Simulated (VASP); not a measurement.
# PtS2 under strain, part 2 of 4

How do the gap and the pressure of PtS2 answer to a change of volume or shape? All runs use LDA. Left out of this account: 1 further run (fields: a reference on another mesh). The start is a cell from a database of measured crystal structures.

VASP 6.6.1; LDA; plane waves and PAW (Pt, S).

Still holding for the runs below: Spin-orbit coupling is off here; with elements this heavy it splits and shifts levels by tenths of an eV or more.

So far, least gap on mesh and path (eV): step 2 (bands, cell as listed) 0.851.

## 3. Bands, volume times 1.04

The cell is expanded evenly, with fractional positions held.

Contents of INCAR:

```
SYSTEM = PtS2
PREC = Accurate
ENCUT = 400
EDIFF = 1E-06
NELM = 100
ISMEAR = -1
SIGMA = 0.05
LREAL = .FALSE.
ALGO = Normal
GGA = CA
NBANDS = 24
LASPH = .TRUE.
LORBIT = 11
LWAVE = .FALSE.
LCHARG = .FALSE.
KPAR = 4
```

Contents of POSCAR:

```
PtS2
1.0
    3.5898263996      0.0000000000      0.0000000000
   -1.7949131998      3.1088808573      0.0000000000
    0.0000000000      0.0000000000      5.1051076040
Pt S
1 2
Direct
    0.0000000000      0.0000000000      0.0000000000
    0.3333333333      0.6666666667      0.2270000000
    0.6666666667      0.3333333333      0.7730000000
```

Contents of KPOINTS:

```
Automatic mesh
0
Gamma
8 8 5
0 0 0
```

Contents of KPOINTS_OPT:

```
Line mode
16
Line-mode
Reciprocal
  0.00000000   0.00000000   0.00000000 GAMMA
  0.50000000   0.00000000   0.00000000 M

  0.50000000   0.00000000   0.00000000 M
  0.33333333   0.33333333   0.00000000 K

  0.33333333   0.33333333   0.00000000 K
  0.00000000   0.00000000   0.00000000 GAMMA

  0.00000000   0.00000000   0.00000000 GAMMA
  0.00000000   0.00000000   0.50000000 A

  0.00000000   0.00000000   0.50000000 A
  0.50000000   0.00000000   0.50000000 L

  0.50000000   0.00000000   0.50000000 L
  0.33333333   0.33333333   0.50000000 H

  0.33333333   0.33333333   0.50000000 H
  0.00000000   0.00000000   0.50000000 A

  0.50000000   0.00000000   0.50000000 L
  0.50000000   0.00000000   0.00000000 M

  0.33333333   0.33333333   0.00000000 K
  0.33333333   0.33333333   0.50000000 H
```

Potentials, in the order of the species: Pt and S (LDA family, release 64).

On the command line:

```sh
$ mpirun -np 4 vasp_std
```

Output:

```text
[... set-up lines as in an earlier step ...]
 entering main loop
       N       E                     dE             d eps       ncg     rms          rms(c)
DAV:   1     0.836009987349E+02    0.83601E+02   -0.85715E+03  2016   0.656E+02
DAV:   2    -0.155821475299E+02   -0.99183E+02   -0.94393E+02  2336   0.162E+02
DAV:   3    -0.194936499306E+02   -0.39115E+01   -0.38909E+01  2480   0.314E+01
DAV:   4    -0.195292215934E+02   -0.35572E-01   -0.35567E-01  2216   0.340E+00
DAV:   5    -0.195297845742E+02   -0.56298E-03   -0.56297E-03  2528   0.424E-01    0.184E+01
DAV:   6    -0.184286924699E+02    0.11011E+01   -0.41697E+00  2040   0.180E+01    0.115E+01
DAV:   7    -0.181704163890E+02    0.25828E+00   -0.86835E-01  2008   0.794E+00    0.574E+00
DAV:   8    -0.181326204287E+02    0.37796E-01   -0.52323E-02  2504   0.146E+00    0.897E-01
DAV:   9    -0.181306579543E+02    0.19625E-02   -0.42718E-03  2272   0.479E-01    0.220E-01
DAV:  10    -0.181306705801E+02   -0.12626E-04   -0.56851E-04  2496   0.123E-01    0.808E-02
DAV:  11    -0.181306710953E+02   -0.51523E-06   -0.30136E-05  2304   0.466E-02    0.253E-02
DAV:  12    -0.181306705594E+02    0.53592E-06   -0.35098E-06  2472   0.149E-02
   1 F= -.18130671E+02 E0= -.18130659E+02  d E =-.224858E-04
 Start KPOINTS_OPT (optional k-point list driver)
k-point batch [1-40\144]
       N       E                     dE             ncg
DAV:   1     0.441259299746E+04   -0.16792E+05     1992
DAV:   2     0.512669077977E+03   -0.38999E+04     2416
DAV:   3     0.364861866644E+03   -0.14781E+03     2368
DAV:   4     0.363303094876E+03   -0.15588E+01     2368
DAV:   5     0.363272639442E+03   -0.30455E-01     2472
DAV:   6     0.363271852862E+03   -0.78658E-03     2400
DAV:   7     0.363271830197E+03   -0.22666E-04     2448
DAV:   8     0.363271829617E+03   -0.57927E-06     1816
[...]
k-point batch [121-144\144]
       N       E                     dE             ncg
DAV:   1     0.106942270688E+05   -0.14897E+05     1184
DAV:   2     0.830014116720E+04   -0.23941E+04     1456
DAV:   3     0.821100905656E+04   -0.89132E+02     1440
DAV:   4     0.821003787548E+04   -0.97118E+00     1440
DAV:   5     0.821001814482E+04   -0.19731E-01     1496
DAV:   6     0.821001760716E+04   -0.53766E-03     1488
DAV:   7     0.821001759094E+04   -0.16220E-04     1488
DAV:   8     0.821001759051E+04   -0.43431E-06     1168
```

Elapsed: 29 s, on 4 MPI ranks of AMD EPYC 7R43, shared host; peak memory 0.57 GiB; 1.8 min of CPU time.

OUTCAR, selected parts (step 3):

```text
  LATTYP: Found a hexagonal cell.
 ALAT       =     3.5898263996
 C/A-ratio  =     1.4221043125

The static configuration has the point symmetry D_3d.

 Found     40 irreducible k-points:

   ENCUT  =  400.0 eV  29.40 Ry    5.42 a.u.   5.85  5.85  8.33*2*pi/ulx,y,z

   NELECT =      22.0000    total number of electrons

 E-fermi :   6.4374

 k-point     1 :       0.0000    0.0000    0.0000
  band No.  band energies     occupation
    ...
      7       2.2653      2.00000
      8       4.3244      2.00000
      9       4.9649      2.00000
     10       4.9649      2.00000
     11       5.9609      1.99985
     12       8.3663      0.00000
     13       8.3663      0.00000
     14      10.7379      0.00000
     15      11.2658      0.00000
     16      13.9023      0.00000
    ...

 k-point     2 :       0.1250    0.0000    0.0000
  band No.  band energies     occupation
    ...
      7       2.1205      2.00000
      8       3.7594      2.00000
      9       4.9281      2.00000
     10       4.9609      2.00000
     11       6.0279      1.99944
     12       7.6790      0.00000
     13       8.2346      0.00000
     14      11.5920      0.00000
     15      12.0107      0.00000
     16      13.5114      0.00000
    ...

  Total       -1.1092249     -1.1092249     -0.2669140     -0.0000000      0.0000000     -0.0000000
  in kB      -31.1923268    -31.1923268     -7.5058441     -0.0000000      0.0000000     -0.0000000
  external PRESSURE =     -23.2968326 kB  Pullay stress =       0.0000000 kB

  energy-cutoff  :      400.00
  volume of cell :       56.97
      direct lattice vectors                 reciprocal lattice vectors
     3.589826400  0.000000000  0.000000000     0.278565003  0.160829579  0.000000000
    -1.794913200  3.108880857  0.000000000     0.000000000  0.321659158  0.000000000
     0.000000000  0.000000000  5.105107604     0.000000000  0.000000000  0.195882257

 POSITION                                       TOTAL-FORCE (eV/Angst)
 -----------------------------------------------------------------------------------
      0.00000      0.00000      0.00000         0.000000      0.000000      0.000000
     -0.00000      2.07259      1.15886        -0.000000      0.000000      0.243816
      1.79491      1.03629      3.94625         0.000000     -0.000000     -0.243816
 -----------------------------------------------------------------------------------
    total drift:                                0.000000     -0.000000     -0.000000

  FREE ENERGIE OF THE ION-ELECTRON SYSTEM (eV)
  ---------------------------------------------------
  free  energy   TOTEN  =       -18.1306705594 eV

  energy  without entropy=      -18.1306480736  energy(sigma->0) =      -18.13065932

 total charge
# of ion       s       p       d       tot
------------------------------------------
    1        0.709   0.806   8.008   9.523
    2        1.360   2.264   0.000   3.624
    3        1.360   2.264   0.000   3.624
--------------------------------------------------
tot          3.428   5.333   8.008  16.770

[... 4 parts as in an earlier step ...]

[... 6 further parts left out ...]
```

Numbers from this step:

```
free energy (TOTEN)               : -18.13 eV
Fermi energy                      : 6.437 eV
pressure                          : -2.330 GPa
least gap on mesh and path        : 0.7926 eV
least direct gap on mesh and path : 0.8612 eV
valence top at k                  : 0.06667, 0.06667, 0
```

The electronic bands at the labelled points (eV, zero at the valence-band top; v1 is the highest filled band, c1 the lowest empty one):

| point | v4 | v3 | v2 | v1 | c1 | c2 | c3 | c4 |
| --- | --- | --- | --- | --- | --- | --- | --- | --- |
| Γ | -1.72 | -1.08 | -1.08 | -0.08 | 2.33 | 2.33 | 4.70 | 5.22 |
| 0.47 of the way | -2.86 | -1.36 | -1.35 | -0.52 | 1.41 | 2.19 | 5.52 | 7.13 |
| M | -3.16 | -3.08 | -2.86 | -2.30 | 1.63 | 2.68 | 5.32 | 6.40 |
| 0.47 of the way | -3.20 | -2.97 | -2.34 | -1.37 | 1.35 | 1.74 | 5.49 | 7.46 |
| K | -3.47 | -2.57 | -1.42 | -1.42 | 0.92 | 0.92 | 5.53 | 7.87 |
| 0.47 of the way | -3.04 | -2.00 | -1.72 | -0.27 | 1.22 | 1.85 | 5.98 | 7.30 |
| Γ | -1.72 | -1.08 | -1.08 | -0.08 | 2.33 | 2.33 | 4.70 | 5.22 |
| 0.53 of the way | -1.97 | -1.18 | -1.18 | -0.64 | 2.56 | 2.56 | 4.97 | 6.18 |
| A | -2.41 | -1.25 | -1.25 | -0.93 | 2.76 | 2.76 | 5.41 | 6.91 |
| 0.53 of the way | -2.84 | -1.34 | -1.27 | -0.89 | 1.07 | 1.90 | 5.33 | 6.86 |
| L | -3.11 | -2.94 | -2.63 | -1.29 | 1.98 | 2.14 | 5.18 | 5.43 |
| 0.47 of the way | -3.20 | -3.16 | -1.89 | -1.57 | 1.82 | 2.27 | 5.75 | 6.29 |
| H | -3.42 | -3.35 | -1.80 | -1.80 | 2.10 | 2.10 | 7.00 | 7.69 |
| 0.47 of the way | -2.94 | -1.54 | -1.28 | -1.12 | 1.03 | 1.77 | 6.22 | 6.89 |
| A | -2.41 | -1.25 | -1.25 | -0.93 | 2.76 | 2.76 | 5.41 | 6.91 |
| jump to L | -3.11 | -2.94 | -2.63 | -1.29 | 1.98 | 2.14 | 5.18 | 5.43 |
| 0.53 of the way | -3.11 | -3.10 | -2.71 | -1.87 | 1.96 | 2.35 | 4.87 | 6.04 |
| M | -3.16 | -3.08 | -2.86 | -2.30 | 1.63 | 2.68 | 5.32 | 6.40 |
| jump to K | -3.47 | -2.57 | -1.42 | -1.42 | 0.92 | 0.92 | 5.53 | 7.87 |
| 0.53 of the way | -3.46 | -2.98 | -1.65 | -1.65 | 1.56 | 1.56 | 6.28 | 7.81 |
| H | -3.42 | -3.35 | -1.80 | -1.80 | 2.10 | 2.10 | 7.00 | 7.69 |

Of the projections kept (Pt, S), the largest for each band there; the rest of the weight can lie on other orbitals:

| point | v4 | v3 | v2 | v1 | c1 | c2 | c3 | c4 |
| --- | --- | --- | --- | --- | --- | --- | --- | --- |
| Γ | Pt 0.83 | S 0.87 | S 0.87 | S 1.00 | S 0.55 | S 0.55 | Pt 0.58 | S 0.57 |
| M | Pt 1.00 | Pt 0.98 | S 0.89 | Pt 0.74 | Pt 0.57 | S 0.58 | Pt 0.70 | Pt 0.66 |
| K | Pt 1.00 | S 0.76 | Pt 0.64 | Pt 0.64 | Pt 0.61 | Pt 0.61 | Pt 0.74 | Pt 0.50 |
| Γ | Pt 0.83 | S 0.87 | S 0.87 | S 1.00 | S 0.55 | S 0.55 | Pt 0.58 | S 0.57 |
| A | S 0.99 | S 0.89 | S 0.89 | Pt 0.62 | S 0.55 | S 0.55 | Pt 0.71 | S 0.51 |
| L | Pt 0.98 | S 0.76 | Pt 0.84 | S 0.88 | S 0.53 | Pt 0.51 | Pt 0.61 | S 0.57 |

Force by atom:

| atom | x (eV/Å) | y (eV/Å) | z (eV/Å) | size |
| --- | --- | --- | --- | --- |
| Pt1 | 0.000 | 0.000 | 0.000 | 0.000 |
| S2 | 0.000 | 0.000 | 0.244 | 0.244 |
| S3 | 0.000 | 0.000 | -0.244 | 0.244 |

The gap is 0.79 eV, indirect. That is -0.06 eV from the cell as listed. The pressure is -2.33 GPa.

## 4. Bands, volume times 1.08

The cell is expanded evenly, with fractional positions held.

INCAR is that of step 3.

Contents of POSCAR:

```
PtS2
1.0
    3.6352720646      0.0000000000      0.0000000000
   -1.8176360323      3.1482379576      0.0000000000
    0.0000000000      0.0000000000      5.1697360801
Pt S
1 2
Direct
    0.0000000000      0.0000000000      0.0000000000
    0.3333333333      0.6666666667      0.2270000000
    0.6666666667      0.3333333333      0.7730000000
```

KPOINTS is that of step 3.

KPOINTS_OPT is that of step 3.

On the command line:

```sh
$ mpirun -np 4 vasp_std
```

Output:

```text
[... set-up lines as in an earlier step ...]
 entering main loop
       N       E                     dE             d eps       ncg     rms          rms(c)
DAV:   1     0.821327056906E+02    0.82133E+02   -0.84337E+03  1992   0.652E+02
DAV:   2    -0.153948582828E+02   -0.97528E+02   -0.92364E+02  2328   0.159E+02
DAV:   3    -0.194150588373E+02   -0.40202E+01   -0.39964E+01  2464   0.313E+01
DAV:   4    -0.194532256062E+02   -0.38167E-01   -0.38162E-01  2272   0.347E+00
DAV:   5    -0.194538443905E+02   -0.61878E-03   -0.61877E-03  2536   0.438E-01    0.170E+01
DAV:   6    -0.184058424617E+02    0.10480E+01   -0.43083E+00  2016   0.181E+01    0.110E+01
DAV:   7    -0.181029900798E+02    0.30285E+00   -0.92331E-01  1968   0.815E+00    0.541E+00
DAV:   8    -0.180688261429E+02    0.34164E-01   -0.56365E-02  2496   0.138E+00    0.915E-01
DAV:   9    -0.180665103777E+02    0.23158E-02   -0.41137E-03  2312   0.486E-01    0.238E-01
DAV:  10    -0.180664905995E+02    0.19778E-04   -0.76918E-04  2472   0.135E-01    0.720E-02
DAV:  11    -0.180664900334E+02    0.56607E-06   -0.35041E-05  2312   0.477E-02    0.256E-02
DAV:  12    -0.180664894267E+02    0.60676E-06   -0.31894E-06  2448   0.137E-02
   1 F= -.18066489E+02 E0= -.18066473E+02  d E =-.335922E-04
 Start KPOINTS_OPT (optional k-point list driver)
k-point batch [1-40\144]
       N       E                     dE             ncg
DAV:   1     0.417534164311E+04   -0.17453E+05     1936
DAV:   2     0.227414481043E+03   -0.39479E+04     2416
DAV:   3     0.774031954647E+02   -0.15001E+03     2416
DAV:   4     0.758131171258E+02   -0.15901E+01     2320
DAV:   5     0.757812581705E+02   -0.31859E-01     2544
DAV:   6     0.757804274457E+02   -0.83072E-03     2288
DAV:   7     0.757804024915E+02   -0.24954E-04     2512
DAV:   8     0.757804018368E+02   -0.65474E-06     1768
[...]
k-point batch [121-144\144]
       N       E                     dE             ncg
DAV:   1     0.105139052545E+05   -0.14465E+05     1176
DAV:   2     0.816774742977E+04   -0.23462E+04     1448
DAV:   3     0.807951669749E+04   -0.88231E+02     1440
DAV:   4     0.807855844742E+04   -0.95825E+00     1424
DAV:   5     0.807853939388E+04   -0.19054E-01     1496
DAV:   6     0.807853889496E+04   -0.49892E-03     1432
DAV:   7     0.807853887989E+04   -0.15067E-04     1480
DAV:   8     0.807853887950E+04   -0.39251E-06     1120
```

Elapsed: 28 s, on 4 MPI ranks; peak memory 0.62 GiB.

Parts of OUTCAR (step 4):

```text
  LATTYP: Found a hexagonal cell.
 ALAT       =     3.6352720646
 C/A-ratio  =     1.4221043125

The static configuration has the point symmetry D_3d.

 Found     40 irreducible k-points:

   ENCUT  =  400.0 eV  29.40 Ry    5.42 a.u.   5.93  5.93  8.43*2*pi/ulx,y,z

   NELECT =      22.0000    total number of electrons

 E-fermi :   5.9019

 k-point     1 :       0.0000    0.0000    0.0000
  band No.  band energies     occupation
    ...
      7       1.9622      2.00000
      8       3.8801      2.00000
      9       4.4951      2.00000
     10       4.4951      2.00000
     11       5.4771      1.99959
     12       7.7484      0.00000
     13       7.7484      0.00000
     14      10.2660      0.00000
     15      10.4669      0.00000
     16      13.3976      0.00000
    ...

 k-point     2 :       0.1250    0.0000    0.0000
  band No.  band energies     occupation
    ...
      7       1.8214      2.00000
      8       3.3250      2.00000
      9       4.4669      2.00000
     10       4.4906      2.00000
     11       5.5219      1.99900
     12       7.1212      0.00000
     13       7.6289      0.00000
     14      11.0839      0.00000
     15      11.1989      0.00000
     16      12.9621      0.00000
    ...

  Total       -3.1419517     -3.1419517     -1.4750621      0.0000000      0.0000000      0.0000000
  in kB      -85.0819137    -85.0819137    -39.9436771      0.0000000      0.0000000      0.0000000
  external PRESSURE =     -70.0358348 kB  Pullay stress =       0.0000000 kB

  energy-cutoff  :      400.00
  volume of cell :       59.17
      direct lattice vectors                 reciprocal lattice vectors
     3.635272065  0.000000000  0.000000000     0.275082575  0.158818999  0.000000000
    -1.817636032  3.148237958  0.000000000     0.000000000  0.317637997  0.000000000
     0.000000000  0.000000000  5.169736080     0.000000000  0.000000000  0.193433472

 POSITION                                       TOTAL-FORCE (eV/Angst)
 -----------------------------------------------------------------------------------
      0.00000      0.00000      0.00000         0.000000      0.000000      0.000000
     -0.00000      2.09883      1.17353         0.000000     -0.000000     -0.232936
      1.81764      1.04941      3.99621        -0.000000      0.000000      0.232936
 -----------------------------------------------------------------------------------
    total drift:                                0.000000     -0.000000     -0.000000

  FREE ENERGIE OF THE ION-ELECTRON SYSTEM (eV)
  ---------------------------------------------------
  free  energy   TOTEN  =       -18.0664894267 eV

  energy  without entropy=      -18.0664558345  energy(sigma->0) =      -18.06647263

 total charge
# of ion       s       p       d       tot
------------------------------------------
    1        0.687   0.750   7.975   9.413
    2        1.361   2.242   0.000   3.603
    3        1.361   2.242   0.000   3.603
--------------------------------------------------
tot          3.410   5.233   7.975  16.619

[... 4 parts as in an earlier step ...]

[... 6 further parts left out ...]
```

Numbers from this step:

* free energy (TOTEN): -18.07 eV
* Fermi energy: 5.902 eV
* pressure: -7.004 GPa
* least gap on mesh and path: 0.7401 eV
* least direct gap on mesh and path: 0.8259 eV

The electronic bands at the labelled points (eV, zero at the valence-band top; v1 is the highest filled band, c1 the lowest empty one):

| point | v4 | v3 | v2 | v1 | c1 | c2 | c3 | c4 |
| --- | --- | --- | --- | --- | --- | --- | --- | --- |
| Γ | -1.66 | -1.04 | -1.04 | -0.06 | 2.21 | 2.21 | 4.73 | 4.93 |
| 0.47 of the way | -2.75 | -1.31 | -1.31 | -0.51 | 1.35 | 2.09 | 5.51 | 6.86 |
| M | -3.00 | -2.93 | -2.71 | -2.26 | 1.54 | 2.53 | 5.21 | 6.40 |
| 0.47 of the way | -3.04 | -2.84 | -2.22 | -1.35 | 1.28 | 1.66 | 5.39 | 7.47 |
| K | -3.28 | -2.46 | -1.37 | -1.37 | 0.88 | 0.88 | 5.44 | 7.82 |
| 0.47 of the way | -2.90 | -1.92 | -1.64 | -0.28 | 1.18 | 1.75 | 5.86 | 7.30 |
| Γ | -1.66 | -1.04 | -1.04 | -0.06 | 2.21 | 2.21 | 4.73 | 4.93 |
| 0.47 of the way | -1.81 | -1.12 | -1.12 | -0.56 | 2.39 | 2.39 | 4.93 | 5.71 |
| A | -2.28 | -1.21 | -1.21 | -0.97 | 2.61 | 2.61 | 5.43 | 6.60 |
| 0.47 of the way | -2.68 | -1.19 | -1.18 | -0.69 | 0.99 | 1.87 | 5.42 | 6.91 |
| L | -2.96 | -2.82 | -2.53 | -1.25 | 1.89 | 1.98 | 5.06 | 5.49 |
| 0.53 of the way | -3.06 | -3.02 | -1.75 | -1.59 | 1.76 | 2.12 | 5.78 | 6.51 |
| H | -3.26 | -3.18 | -1.72 | -1.72 | 1.99 | 1.99 | 6.76 | 7.69 |
| 0.53 of the way | -2.77 | -1.27 | -1.08 | -0.87 | 0.82 | 1.73 | 6.01 | 6.87 |
| A | -2.28 | -1.21 | -1.21 | -0.97 | 2.61 | 2.61 | 5.43 | 6.60 |
| jump to L | -2.96 | -2.82 | -2.53 | -1.25 | 1.89 | 1.98 | 5.06 | 5.49 |
| 0.53 of the way | -2.96 | -2.96 | -2.60 | -1.82 | 1.84 | 2.23 | 4.80 | 6.05 |
| M | -3.00 | -2.93 | -2.71 | -2.26 | 1.54 | 2.53 | 5.21 | 6.40 |
| jump to K | -3.28 | -2.46 | -1.37 | -1.37 | 0.88 | 0.88 | 5.44 | 7.82 |
| 0.53 of the way | -3.28 | -2.85 | -1.59 | -1.59 | 1.48 | 1.48 | 6.13 | 7.76 |
| H | -3.26 | -3.18 | -1.72 | -1.72 | 1.99 | 1.99 | 6.76 | 7.69 |

Of the projections kept (Pt, S), the largest for each band there; the rest of the weight can lie on other orbitals:

| point | v4 | v3 | v2 | v1 | c1 | c2 | c3 | c4 |
| --- | --- | --- | --- | --- | --- | --- | --- | --- |
| Γ | Pt 0.83 | S 0.88 | S 0.88 | S 1.00 | S 0.55 | S 0.55 | Pt 0.60 | S 0.56 |
| M | Pt 1.00 | Pt 0.98 | S 0.89 | Pt 0.77 | Pt 0.56 | S 0.58 | Pt 0.69 | Pt 0.65 |
| K | Pt 1.00 | S 0.77 | Pt 0.64 | Pt 0.64 | Pt 0.60 | Pt 0.60 | Pt 0.72 | Pt 0.50 |
| Γ | Pt 0.83 | S 0.88 | S 0.88 | S 1.00 | S 0.55 | S 0.55 | Pt 0.60 | S 0.56 |
| A | S 0.99 | S 0.89 | S 0.89 | Pt 0.64 | S 0.55 | S 0.55 | Pt 0.70 | S 0.51 |
| L | Pt 0.98 | S 0.77 | Pt 0.85 | S 0.89 | S 0.53 | Pt 0.51 | Pt 0.61 | S 0.56 |

Force by atom:

| atom | x (eV/Å) | y (eV/Å) | z (eV/Å) | size |
| --- | --- | --- | --- | --- |
| Pt1 | 0.000 | 0.000 | 0.000 | 0.000 |
| S2 | 0.000 | 0.000 | -0.233 | 0.233 |
| S3 | 0.000 | 0.000 | 0.233 | 0.233 |

The gap is 0.74 eV, indirect. That is -0.11 eV from the cell as listed. The pressure is -7.00 GPa.

(Continued in part 3 of 4.)

[Lines on the potential files, build, host, timing and source positions are cut from VASP's logs without a mark.]

[Logs are printed without paths, hosts, clocks, repeated set-up lines and the standing remarks that a program may print on its own settings, such as how far it seeks lower states.]

[Hosts, paths, dates, database ids (printed as entryN), source tags and the programs' standing remarks are cut or masked in the printed files.]

[A measured line is paired with the nearest computed mode of its activity, which favours agreement.]

[In band tables of VASP the shares of atoms and orbitals are scaled to a sum of 1 inside the atoms' spheres.]
